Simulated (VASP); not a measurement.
# Si (P1) in VASP: further runs

The runs below take Si through single point, with PBE.

Program: VASP 6.6.1. These are calculated values, not measurements. Logs are shortened: lines on timing, memory, paths and dates and some standing lists are left out, and cuts for length are marked.

### Step 1. The cell of the first run

The typed cell holds 16 atoms: a = 7.937 Å, b = 7.937 Å, c = 7.937 Å, α = 60.00°, β = 60.00°, γ = 60.00°.

### Step 2. Single point, PBE

INCAR reads:

```
SYSTEM = Si
ALGO = Normal ; EDIFF = 1E-6
ENCUT = 520 ; GGA = PE
ISIF = 2 ; ISMEAR = -1
LASPH = .True. ; LCHARG = .False.
LREAL = Auto ; LWAVE = .False.
NBANDS = 46 ; NELM = 100
PREC = Accurate ; SIGMA = 0.36
```

KPOINTS reads:

```
k-points
0
Gamma
  2 2 2
  0 0 0
```

POSCAR reads:

```
Si
1.0
    0.0000000000      5.6125070000      5.6125070000
    5.6125070000      0.0000000000      5.6125070000
    5.6125070000      5.6125070000      0.0000000000
Si
16
Direct
   -0.0306191155      0.0315278003     -0.1113673444
    0.1234920509      0.0826012333      0.1365699856
    0.1006591172     -0.0776212840      0.4998746549
    0.2213627529      0.1107882805      0.5823244408
   -0.0449888080      0.4095852353     -0.0481246616
    0.0850689362      0.6805069464      0.0293184490
   -0.0222449611      0.4482221581      0.4928011671
    0.2193137576      0.4757945068      0.5630817031
    0.5700750128     -0.0439821278     -0.0702449013
    0.5862086230      0.2208282324      0.0275990747
    0.5670549720      0.0967125743      0.3747701339
    0.7571839109      0.0755990148      0.6121863189
    0.6494245798      0.5924090607     -0.1239196673
    0.7180837369      0.6575403826      0.1257103109
    0.6331840655      0.4901107473      0.5081597226
    0.5463779377      0.7478208936      0.6238121396
```

Potentials or basis: VASP PAW PBE potentials, release 64 (Si).

Run with:

```bash
cat potpaw_PBE.64/Si/POTCAR > POTCAR
mpirun -np 1 vasp_std > vasp.out
```

OUTCAR:

```text
SYSTEM = Si
   EDIFF = 1E-6
   ENCUT = 520
   GGA = PE
   ISIF = 2
   ISMEAR = -1
   LASPH = .True.
   LREAL = Auto
   NELM = 100
   PREC = Accurate

 ion  position               nearest neighbor table
   1  0.969  0.032  0.889-   4 2.27   6 2.28  10 2.54   2 3.04   3 3.15
   2  0.123  0.083  0.137-   5 2.31   3 2.45   9 2.92   1 3.04
   3  0.101  0.922  0.500-  12 2.25   2 2.45   4 2.57   8 3.01   1 3.15
   4  0.221  0.111  0.582-   1 2.27  11 2.37   7 2.39   3 2.57  16 2.74   8 2.82
   5  0.955  0.410  0.952-   2 2.31  13 2.33  14 2.39   8 2.68
   6  0.085  0.681  0.029-   1 2.28  14 2.70   7 3.05
   7  0.978  0.448  0.493-   8 2.38   4 2.39  15 2.53  16 3.04   6 3.05
   8  0.219  0.476  0.563-   7 2.38   5 2.68   4 2.82   3 3.01  15 3.14
   9  0.570  0.956  0.930-  12 2.18  14 2.18  10 2.65  13 2.84   2 2.92
  10  0.586  0.221  0.028-  11 2.37   1 2.54   9 2.65  13 2.78
  11  0.567  0.097  0.375-  10 2.37   4 2.37  16 2.50  12 2.85
  12  0.757  0.076  0.612-   9 2.18   3 2.25  15 2.71  11 2.85
  13  0.649  0.592  0.876-  16 2.09   5 2.33  14 2.62  10 2.78   9 2.84
  14  0.718  0.658  0.126-   9 2.18   5 2.39  15 2.50  13 2.62   6 2.70
  15  0.633  0.490  0.508-  16 2.31  14 2.50   7 2.53  12 2.71   8 3.14
  16  0.546  0.748  0.624-  13 2.09  15 2.31  11 2.50   4 2.74   7 3.04

  LATTYP: Found a face centered cubic cell.
 ALAT       =    11.2250140000

  Lattice vectors:

 A1 = (   0.0000000000,   5.6125070000,   5.6125070000)
 A2 = (   5.6125070000,   0.0000000000,   5.6125070000)
 A3 = (   5.6125070000,   5.6125070000,   0.0000000000)

Analysis of symmetry for initial positions (statically):
=====================================================================
 Subroutine PRICEL returns:
 Original cell was already a primitive cell.

 Routine SETGRP: Setting up the symmetry group for a
 face centered cubic supercell.

 Subroutine GETGRP returns: Found  1 space group operations
 (whereof  1 operations were pure point group operations)
 out of a pool of 48 trial point group operations.

The static configuration has the point symmetry C_1 .

Analysis of symmetry for dynamics (positions and initial velocities):
=====================================================================
 Subroutine PRICEL returns:
 Original cell was already a primitive cell.

 Routine SETGRP: Setting up the symmetry group for a
 face centered cubic supercell.

 Subroutine GETGRP returns: Found  1 space group operations
 (whereof  1 operations were pure point group operations)
 out of a pool of 48 trial point group operations.

The dynamic configuration has the point symmetry C_1 .

 Subroutine INISYM returns: Found  1 space group operations
 (whereof  1 operations are pure point group operations),
 and found     1 'primitive' translations

----------------------------------------------------------------------------------------

                                     Primitive cell

  volume of cell :     353.5906

  direct lattice vectors                    reciprocal lattice vectors
     0.000000000  5.612507000  5.612507000    -0.089086749  0.089086749  0.089086749
     5.612507000  0.000000000  5.612507000     0.089086749 -0.089086749  0.089086749
     5.612507000  5.612507000  0.000000000     0.089086749  0.089086749 -0.089086749

  length of vectors
     7.937283518  7.937283518  7.937283518     0.154302775  0.154302775  0.154302775

  position of ions in fractional coordinates (direct lattice)
     0.969380884  0.031527800  0.888632656
     0.123492051  0.082601233  0.136569986
     0.100659117  0.922378716  0.499874655
     0.221362753  0.110788281  0.582324441
     0.955011192  0.409585235  0.951875338
     0.085068936  0.680506946  0.029318449
[... 8 lines left out ...]
     0.633184065  0.490110747  0.508159723
     0.546377938  0.747820894  0.623812140

  ion indices of the primitive-cell ions
   primitive index   ion index
                 1           1
                 2           2
                 3           3
                 4           4
                 5           5
                 6           6
[... 8 lines left out ...]
                15          15
                16          16

----------------------------------------------------------------------------------------

 KPOINTS: k-points

Automatic generation of k-mesh.
 Grid dimensions read from file:
 generate k-points for:    2    2    2

 Generating k-lattice:

  Cartesian coordinates                     Fractional coordinates (reciprocal lattice)
    -0.044543374  0.044543374  0.044543374     0.500000000  0.000000000  0.000000000
     0.044543374 -0.044543374  0.044543374     0.000000000  0.500000000  0.000000000
     0.044543374  0.044543374 -0.044543374     0.000000000  0.000000000  0.500000000

  Length of vectors
     0.077151387  0.077151387  0.077151387

  Shift w.r.t. Gamma in fractional coordinates (k-lattice)
     0.000000000  0.000000000  0.000000000

 Subroutine IBZKPT returns following result:
 ===========================================

 Found      8 irreducible k-points:

 Following reciprocal coordinates:
            Coordinates               Weight
  0.000000  0.000000  0.000000      1.000000
  0.500000  0.000000  0.000000      1.000000
  0.000000  0.500000  0.000000      1.000000
  0.000000  0.000000  0.500000      1.000000
  0.500000  0.500000  0.500000      1.000000
  0.500000  0.500000  0.000000      1.000000
  0.000000  0.500000  0.500000      1.000000
  0.500000  0.000000  0.500000      1.000000
   k-points           NKPTS =      8   k-points in BZ     NKDIM =      8   number of bands    NBANDS=     46
   number of dos      NEDOS =    301   number of ions     NIONS =     16
   total plane-waves  NPLWV = 216000
   dimension x,y,z NGX =    60 NGY =   60 NGZ =   60
   dimension x,y,z NGXF=   120 NGYF=  120 NGZF=  120
   ions per type =              16
   NGX,Y,Z   is equivalent  to a cutoff of  12.57, 12.57, 12.57 a.u.
   NGXF,Y,Z  is equivalent  to a cutoff of  25.13, 25.13, 25.13 a.u.
 SYSTEM =  Si
   PREC   = accura    normal or accurate (medium, high low for compatibility)
   ISTART =      0    job   : 0-new  1-cont  2-samecut
   ICHARG =      2    charge: 1-file 2-atom 10-const
   ISPIN  =      1    spin polarized calculation?
   LNONCOLLINEAR =      F non collinear calculations
   LSORBIT =      F    spin-orbit coupling
   LASPH  =      T    aspherical Exc in radial PAW
   ENCUT  =  520.0 eV  38.22 Ry    6.18 a.u.  14.76 14.76 14.76*2*pi/ulx,y,z
   NELM   =    100;   NELMIN=  2; NELMDL= -5     # of ELM steps
   EDIFF  = 0.1E-05   stopping-criterion for ELM
   LREAL  =      T    real-space projection
   EDIFFG = 0.1E-04   stopping-criterion for IOM
   NSW    =      0    number of steps for IOM
   IBRION =     -1    ionic relax: 0-MD 1-quasi-New 2-CG
   NFREE  =      0    steps in history (QN), initial steepest desc. (CG)
   ISIF   =      2    stress and relaxation
   ISYM   =      2    0-nonsym 1-usesym 2-fastsym
   POTIM  = 0.5000    time-step for ionic-motion
   TEBEG  =    0.0;   TEEND  =   0.0 temperature during run
   PSTRESS=    0.0 pullay stress
   NELECT =      64.0000    total number of electrons
   NUPDOWN=      -1.0000    fix difference up-down
   EMIN   =  10.00;   EMAX   =-10.00  energy-range for DOS
   EFERMI =   0.00;   METHOD = LEGACY
   ISMEAR =    -1;   SIGMA  =   0.36  broadening in eV -4-tet -1-fermi 0-gaus
   EFERMI_NEDOS =   21; number of points for ismear=-14 and -15
   IALGO  =     38    algorithm
   IMIX   =      4    mixing-type and parameters
     AMIX     =   0.40;   BMIX     =  1.00
     AMIX_MAG =   1.60;   BMIX_MAG =  1.00
  volume/ion in A,a.u.               =      22.10       149.13
  Fermi-wavevector in a.u.,A,eV,Ry     =   0.926050  1.749981 11.667938  0.857569
  Thomas-Fermi vector in A             =   2.051971
   LORBIT       =      0    0 simple, 1 ext, 2 COOP (PROOUT), +10 PAW based schemes
   GGA     = PE    functional components
   LHFCALC =     F    Hartree Fock is set to
   AEXX    =    0.0000 exact exchange contribution
   IVDW    =     0    specifies the selected vdW correction
   LEPSILON=     F    determine dielectric tensor
   LRPA    =     F    only Hartree local field effects (RPA)
 non-spin polarized calculation
  energy-cutoff  :      520.00
  volume of cell :      353.59
 maximum number of plane-waves:      9558
 NGX is ok and might be reduce to    60
   NGX = 29   NGY = 29   NGZ = 29

 number of electron      63.9999999 magnetization

 Free energy of the ion-electron system (eV)
  ---------------------------------------------------
  ext. energy  EPLUGINS =         0.00000000
  ---------------------------------------------------
  free energy    TOTEN  =       -75.96470276 eV

  energy without entropy =      -72.60803991  energy(sigma->0) =      -74.28637133

 E-fermi :   4.9834     XC(G=0):  -9.1477

 val. band max:        4.9626945178   @ k =   0.0000   0.5000   0.5000
 cond. band min:       5.0025711942   @ k =   0.0000   0.0000   0.0000
 fundamental gap:      0.0398766763
 Fermi energy:         4.9833707066

 k-point     1 :       0.0000    0.0000    0.0000
  band No.  band energies     occupation
      1      -6.9969      2.00000
      2      -5.3005      2.00000
      3      -4.8593      2.00000
      4      -4.5009      2.00000
      5      -3.9487      2.00000
      6      -3.7315      2.00000
[... 36 lines left out ...]
     43       7.0407      0.00657
     44       7.2661      0.00352

 k-point     2 :       0.5000    0.0000    0.0000
  band No.  band energies     occupation
      1      -6.6569      2.00000
      2      -5.9201      2.00000
      3      -4.8994      2.00000
      4      -4.6404      2.00000
      5      -4.2066      2.00000
      6      -3.9379      2.00000
[... 36 lines left out ...]
     43       7.6403      0.00125
     44       7.8126      0.00077

 k-point     3 :       0.0000    0.5000    0.0000
  band No.  band energies     occupation
      1      -6.4203      2.00000
      2      -6.2613      2.00000
      3      -5.0244      2.00000
      4      -4.4222      2.00000
      5      -4.1881      2.00000
      6      -3.9492      2.00000
[... 224 lines left out ...]
     43       7.9055      0.00060
     44       8.2578      0.00022

 k-point     8 :       0.5000    0.0000    0.5000
  band No.  band energies     occupation
      1      -6.4398      2.00000
      2      -5.8258      2.00000
      3      -5.4491      2.00000
      4      -5.1373      2.00000
      5      -4.0490      2.00000
      6      -3.9846      2.00000
[... 36 lines left out ...]
     43       7.9342      0.00055
     44       8.3357      0.00018
 [bands above 44 left out]

------------------------ aborting loop because EDIFF is reached ----------------------------------------

  FORCE on cell =-STRESS in cart. coord.  units (eV):
  Direction    XX          YY          ZZ          XY          YZ          ZX
  --------------------------------------------------------------------------------------
  -------------------------------------------------------------------------------------
  Total       -6.7565201     -0.0229276     -7.7199919     -0.3309709     -4.5574554     -2.8347595
  in kB      -30.6149092     -0.1038888    -34.9805589     -1.4996838    -20.6505834    -12.8447638
  external PRESSURE =     -21.8997856 kB  Pullay stress =       0.0000000 kB

 VOLUME and BASIS-vectors are now :
 -----------------------------------------------------------------------------
  energy-cutoff  :      520.00
  volume of cell :      353.59
      direct lattice vectors                 reciprocal lattice vectors
     0.000000000  5.612507000  5.612507000    -0.089086749  0.089086749  0.089086749
     5.612507000  0.000000000  5.612507000     0.089086749 -0.089086749  0.089086749
     5.612507000  5.612507000  0.000000000     0.089086749  0.089086749 -0.089086749

 POSITION                                       TOTAL-FORCE (eV/Angst)
 -----------------------------------------------------------------------------------
      5.16441     10.42811      5.61761         1.568264      0.109362     -0.297643
      1.23010      1.45960      1.15670        -1.285314      0.560278      0.025304
      7.98241      3.37050      5.74181        -0.955144      0.631019      0.570652
      3.89010      4.51070      1.86420        -0.816349     -0.620623     -0.032911
      7.64121     10.70241      7.65881        -0.671604      0.039726      1.236393
      3.98390      0.64200      4.29680        -0.308833      0.583963     -1.379762
[... 8 lines left out ...]
      5.60280      6.40580      6.30450        -1.306570      0.061429     -0.345790
      7.69830      6.56770      7.26370        -0.419879     -3.557907      1.109119
 -----------------------------------------------------------------------------------
    total drift:                               -0.006197     -0.002024      0.007486

  FREE ENERGIE OF THE ION-ELECTRON SYSTEM (eV)
  ---------------------------------------------------
  free  energy   TOTEN  =       -75.9647027553 eV

  energy  without entropy=      -72.6080399065  energy(sigma->0) =      -74.28637133
```

Wall time 2.7 min (1 thread of Intel Xeon Platinum 8259CL at 2.50GHz (Skylake/Cascade Lake), shared host); peak memory 0.47 GiB.

Results:

```yaml
Free_energy: -75.9647 eV
Pressure: -2.2 GPa
Largest_force: 3.750 eV/Å
Band_gap_on_the_k_mesh: zero (band 32 reaches 4.96 eV, above the bottom of band 33 at 4.92 eV)
```

Forces in eV/Å, atoms in the order of the input:
```
Si   1.568  0.109 -0.298
Si  -1.285  0.560  0.025
Si  -0.955  0.631  0.571
Si  -0.816 -0.621 -0.033
Si  -0.672  0.040  1.236
Si  -0.309  0.584 -1.380
Si  -0.063 -1.257  0.312
Si   1.179  0.367  0.146
Si   2.663 -1.345 -1.454
Si  -0.598 -0.045  0.887
Si   0.489  1.475 -0.134
Si  -0.097 -2.403  1.126
Si   0.767  3.088 -1.322
Si  -0.145  2.313 -0.446
Si  -1.307  0.061 -0.346
Si  -0.420 -3.558  1.109
```

Caveat: the k points lie up to 0.48 Å⁻¹ apart; forces of over 1 eV/Å act on the atoms, so gaps and moduli don't describe the material at rest.

(Continued in part 2 of 2.)
